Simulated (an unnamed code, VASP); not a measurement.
## Cross-check of ZnWO4 between VASP and the unnamed code

One calculation is typed for both programs; each brings its own data sets. How far apart do they land? The cell is taken from a series of runs on this material, whose earlier steps may have relaxed, scaled, displaced or heated it; both programs get it as it stands.

Calculated with the unnamed code; plane waves, with VASP 6.6.1 beside it; HSE06.

## Step 1: Starting point

Symmetry: P2/c, No. 13, monoclinic system. The conventional cell has a = 4.606 Å, b = 5.642 Å, c = 4.867 Å, α = 90.00°, β = 90.38°, γ = 90.00°. Nearest to Zn lie 6 O at 2.00 to 2.15 Å. Nearest to W lie 6 O at 1.79 to 2.11 Å. O has 2 W at 1.90 to 2.11 Å and 1 Zn at 2.00 Å nearest. Nearest to O lie 1 W at 1.79 Å and 2 Zn at 2.03 to 2.15 Å. Farther neighbours and most contacts between anions are not listed.

## Step 2: VASP: single point, HSE06

A single point takes one fixed geometry, so differences don't come from the geometry; what else differs is listed under the comparison.

Lines of VASP's logs that name or quote its potential files are left out.

The run reads the wave functions of an earlier VASP run, which isn't shown here.

Input file INCAR:

```
SYSTEM = ZnWO4
PREC = Accurate
ENCUT = 520
EDIFF = 1E-06
NELM = 100
ISMEAR = 0
SIGMA = 0.01
LREAL = .FALSE.
ALGO = Normal
LHFCALC = .TRUE.
AEXX = 0.25
GGA = PE
HFSCREEN = 0.208
LASPH = .TRUE.
NBANDS = 54
PRECFOCK = Fast
LORBIT = 11
LWAVE = .FALSE.
LCHARG = .FALSE.
KPAR = 8
NCORE = 2
ISIF = 2
```

Input file POSCAR:

```
ZnWO4
1.0
    4.6062688134      0.0000000000      0.0094605190
    0.0000000000      5.6418097085      0.0000000000
   -0.0420077901      0.0000000000      4.8672841519
Zn W O
2 2 8
Direct
    0.5000000000      0.6756147325      0.2500000000
    0.5000000000      0.3243852675      0.7500000000
    0.0000000000      0.1817616171      0.2500000000
    0.0000000000      0.8182383829      0.7500000000
    0.2186025074      0.1060440800      0.9329128039
    0.7813974926      0.1060440800      0.5670871961
    0.7813974926      0.8939559200      0.0670871961
    0.2186025074      0.8939559200      0.4329128039
    0.2590044767      0.3780806908      0.4038659172
    0.7409955233      0.3780806908      0.0961340828
    0.7409955233      0.6219193092      0.5961340828
    0.2590044767      0.6219193092      0.9038659172
```

Input file KPOINTS:

```
Automatic mesh
0
Gamma
4 4 4
0 0 0
```

The projector-augmented-wave data sets are Zn, W and O (PBE family, release 64).

Run with:

```console
mpirun -np 16 vasp_std
```

Numbers of over 12 decimals in the logs are rounded to 6 here.

The program printed:

```text
[banner, memory and clock lines left out]
running   16 mpi-ranks, on    1 nodes
 distrk:  each k-point on    2 cores,    8 groups
 distr:  one band on    2 cores,    1 groups

 POSCAR found type information on POSCAR ZnW O
 POSCAR found :  3 types and      12 ions
 LDA part: xc-table for (Slater+PW92), standard interpolation
 found WAVECAR, reading the header
 POSCAR, INCAR and KPOINTS ok, starting setup
 FFT: planning ... GRIDC
 FFT: planning ... GRID_SOFT
 FFT: planning ... GRID
 reading WAVECAR
 the WAVECAR file was read successfully
 initial charge from wavefunction
 entering main loop
       N       E                     dE             d eps       ncg     rms          rms(c)
DAV:   1    -0.111694969596E+03   -0.11169E+03   -0.33666E+00  4412   0.442E+01    0.162E+01
DAV:   2    -0.111577037419E+03    0.11793E+00   -0.15054E+00  4584   0.185E+01    0.798E+00
DAV:   3    -0.111608503995E+03   -0.31467E-01   -0.16735E-01  4740   0.399E+00    0.641E+00
DAV:   4    -0.111599540906E+03    0.89631E-02   -0.45447E-02  3792   0.150E+00    0.489E+00
DAV:   5    -0.111600253858E+03   -0.71295E-03   -0.58735E-03  3594   0.428E-01    0.274E+00
DAV:   6    -0.111599542568E+03    0.71129E-03   -0.91309E-04  4770   0.280E-01    0.145E+00
DAV:   7    -0.111599522778E+03    0.19790E-04   -0.44789E-04  4478   0.176E-01    0.896E-01
DAV:   8    -0.111599483916E+03    0.38861E-04   -0.11912E-04  4368   0.964E-02    0.567E-01
DAV:   9    -0.111599487829E+03   -0.39126E-05   -0.51950E-05  3914   0.428E-02    0.324E-01
DAV:  10    -0.111599485699E+03    0.21300E-05   -0.44046E-06  3576   0.222E-02    0.186E-01
DAV:  11    -0.111599486655E+03   -0.95572E-06   -0.48064E-06  3126   0.153E-02
   1 F= -.11159949E+03 E0= -.11159949E+03  d E =-.411790E-40
```

Hardware: 16 MPI ranks of Intel Xeon Platinum 8488C (Sapphire Rapids), shared host.

From OUTCAR (step 2):

```text
ion  position               nearest neighbor table
   1  0.500  0.676  0.250-   7 2.00   8 2.00  11 2.03  12 2.03   9 2.15  10 2.15
   2  0.500  0.324  0.750-   5 2.00   6 2.00   9 2.03  10 2.03  11 2.15  12 2.15
   3  0.000  0.182  0.250-   9 1.79  10 1.79   5 1.90   6 1.90   7 2.11   8 2.11   4 3.18   4 3.18

  LATTYP: Found a simple monoclinic cell.
 ALAT       =     4.6062785286
 B/A-ratio  =     1.2248086332
 C/A-ratio  =     1.0567023673
 COS(beta)  =    -0.0065765482

 Subroutine GETGRP returns: Found  4 space group operations
 (whereof  2 operations were pure point group operations)

The static configuration has the point symmetry S_2 .
 The point group associated with its full space group is C_2h.

 Found     30 irreducible k-points:

   k-points           NKPTS =     30   k-points in BZ     NKDIM =     64   number of bands    NBANDS=     54

   dimension x,y,z NGX =    36 NGY =   42 NGZ =   36
   dimension x,y,z NGXF=    72 NGYF=   84 NGZF=   72

   ENCUT  =  520.0 eV  38.22 Ry    6.18 a.u.   8.56 10.49  9.05*2*pi/ulx,y,z

   NELECT =      84.0000    total number of electrons

 k-points in reciprocal lattice and weights: Automatic mesh
   0.00000000  0.00000000  0.00000000       0.016
   0.25000000  0.00000000  0.00000000       0.031
   0.50000000  0.00000000  0.00000000       0.016
   0.00000000  0.25000000  0.00000000       0.031
   0.25000000  0.25000000  0.00000000       0.062
   0.50000000  0.25000000  0.00000000       0.031
   0.00000000  0.50000000  0.00000000       0.016
   0.25000000  0.50000000  0.00000000       0.031
   0.50000000  0.50000000  0.00000000       0.016
[...]
0.25000000  0.50000000  0.50000000       0.031
   0.50000000  0.50000000  0.50000000       0.016

  exchange ACFDT corr.  =         0.00000000  see jH, gK, PRB 81, 115126

 average (electrostatic) potential at core
       1 -26.4578       2 -26.4578       3 -40.0639       4 -40.0639       5 -65.4238
       6 -65.4238       7 -65.4238       8 -65.4238       9 -65.7012      10 -65.7012
      11 -65.7012      12 -65.7012

 E-fermi :   1.3478

 k-point     1 :       0.0000    0.0000    0.0000
  band No.  band energies     occupation
    ...
     38       0.2898      2.00000
     39       0.3722      2.00000
     40       0.8403      2.00000
     41       0.8630      2.00000
     42       0.9540      2.00000
     43       5.8955      0.00000
     44       6.4026      0.00000
     45       6.4151      0.00000
     46       6.4845      0.00000
     47       7.3121      0.00000
    ...

 k-point     2 :       0.2500    0.0000    0.0000
  band No.  band energies     occupation
    ...
     38       0.3198      2.00000
     39       0.4781      2.00000
     40       0.5812      2.00000
     41       0.9353      2.00000
     42       0.9526      2.00000
     43       6.0120      0.00000
     44       6.2651      0.00000
     45       6.2959      0.00000
     46       6.5413      0.00000
     47       7.3221      0.00000
    ...

 k-point     3 :       0.5000    0.0000    0.0000
  band No.  band energies     occupation
    ...
     38       0.4017      2.00000
     39       0.6939      2.00000
     40       0.9490      2.00000
     41       0.9789      2.00000
     42       0.9843      2.00000
     43       6.1392      0.00000
     44       6.1525      0.00000
     45       6.2017      0.00000
     46       6.7322      0.00000
     47       6.9022      0.00000
    ...

  Total        5.8355748      5.6353328      6.2806125      0.0000000      0.0000000     -0.5639810
  in kB       73.9149193     71.3786020     79.5518844      0.0000000      0.0000000     -7.1435310
  external PRESSURE =      74.9484686 kB  Pullay stress =       0.0000000 kB

  energy-cutoff  :      520.00
  volume of cell :      126.49
      direct lattice vectors                 reciprocal lattice vectors
     4.606268813  0.000000000  0.009460519     0.217091602  0.000000000  0.001873640
     0.000000000  5.641809709  0.000000000     0.000000000  0.177248091  0.000000000
    -0.042007790  0.000000000  4.867284152    -0.000421960  0.000000000  0.205449742

 POSITION                                       TOTAL-FORCE (eV/Angst)
 -----------------------------------------------------------------------------------
      2.29263      3.81169      1.22155         0.000000      0.038521     -0.000000
      2.27163      1.83012      3.65519        -0.000000     -0.038521     -0.000000
     -0.01050      1.02546      1.21682         0.000000      0.390383     -0.000000
     -0.03151      4.61635      3.65046         0.000000     -0.390383     -0.000000
      0.96775      0.59828      4.54282        -0.154055     -0.168164      0.141002
      3.57550      0.59828      2.76757         0.154055     -0.168164     -0.141002
      3.59651      5.04353      0.33392         0.154055      0.168164     -0.141002
      0.98876      5.04353      2.10918        -0.154055      0.168164      0.141002
      1.17608      2.13306      1.96818        -0.439626     -0.259718     -0.275893
      3.40919      2.13306      0.47492         0.439626     -0.259718      0.275893
      3.38818      3.50875      2.90856         0.439626      0.259718      0.275893
      1.15507      3.50875      4.40182        -0.439626      0.259718     -0.275893
 -----------------------------------------------------------------------------------
    total drift:                                0.000025     -0.000000      0.000011

  FREE ENERGIE OF THE ION-ELECTRON SYSTEM (eV)
  ---------------------------------------------------
  free  energy   TOTEN  =      -111.5994866548 eV

  energy  without entropy=     -111.5994866548  energy(sigma->0) =     -111.59948665

 total charge
# of ion       s       p       d       tot
------------------------------------------
    1        0.355   0.417   9.955  10.727
    2        0.355   0.417   9.955  10.727
    3        0.889   1.142   4.423   6.453
    4        0.889   1.142   4.423   6.453
    5        1.571   3.551   0.000   5.122
    6        1.571   3.551   0.000   5.122
    7        1.571   3.551   0.000   5.122
    8        1.571   3.551   0.000   5.122
    9        1.580   3.518   0.000   5.098
   10        1.580   3.518   0.000   5.098
   11        1.580   3.518   0.000   5.098
   12        1.580   3.518   0.000   5.098
--------------------------------------------------
tot         15.091  31.393  28.756  75.240

[... 3 further parts left out ...]
```

This run has no spin polarisation, so a moment on W, if there is one, isn't seen.

(Continued in part 2 of 2.)

[Lines on the potential files, build, host, timing and source positions are cut from VASP's logs without a mark.]

[Logs are printed without paths, hosts, clocks, repeated set-up lines and the standing remarks that a program may print on its own settings, such as how far it seeks lower states.]

[Hosts, paths, dates, database ids (printed as entryN), source tags and the programs' standing remarks are cut or masked in the printed files.]

[VASP runs that did not converge can be left out without a line of their own.]
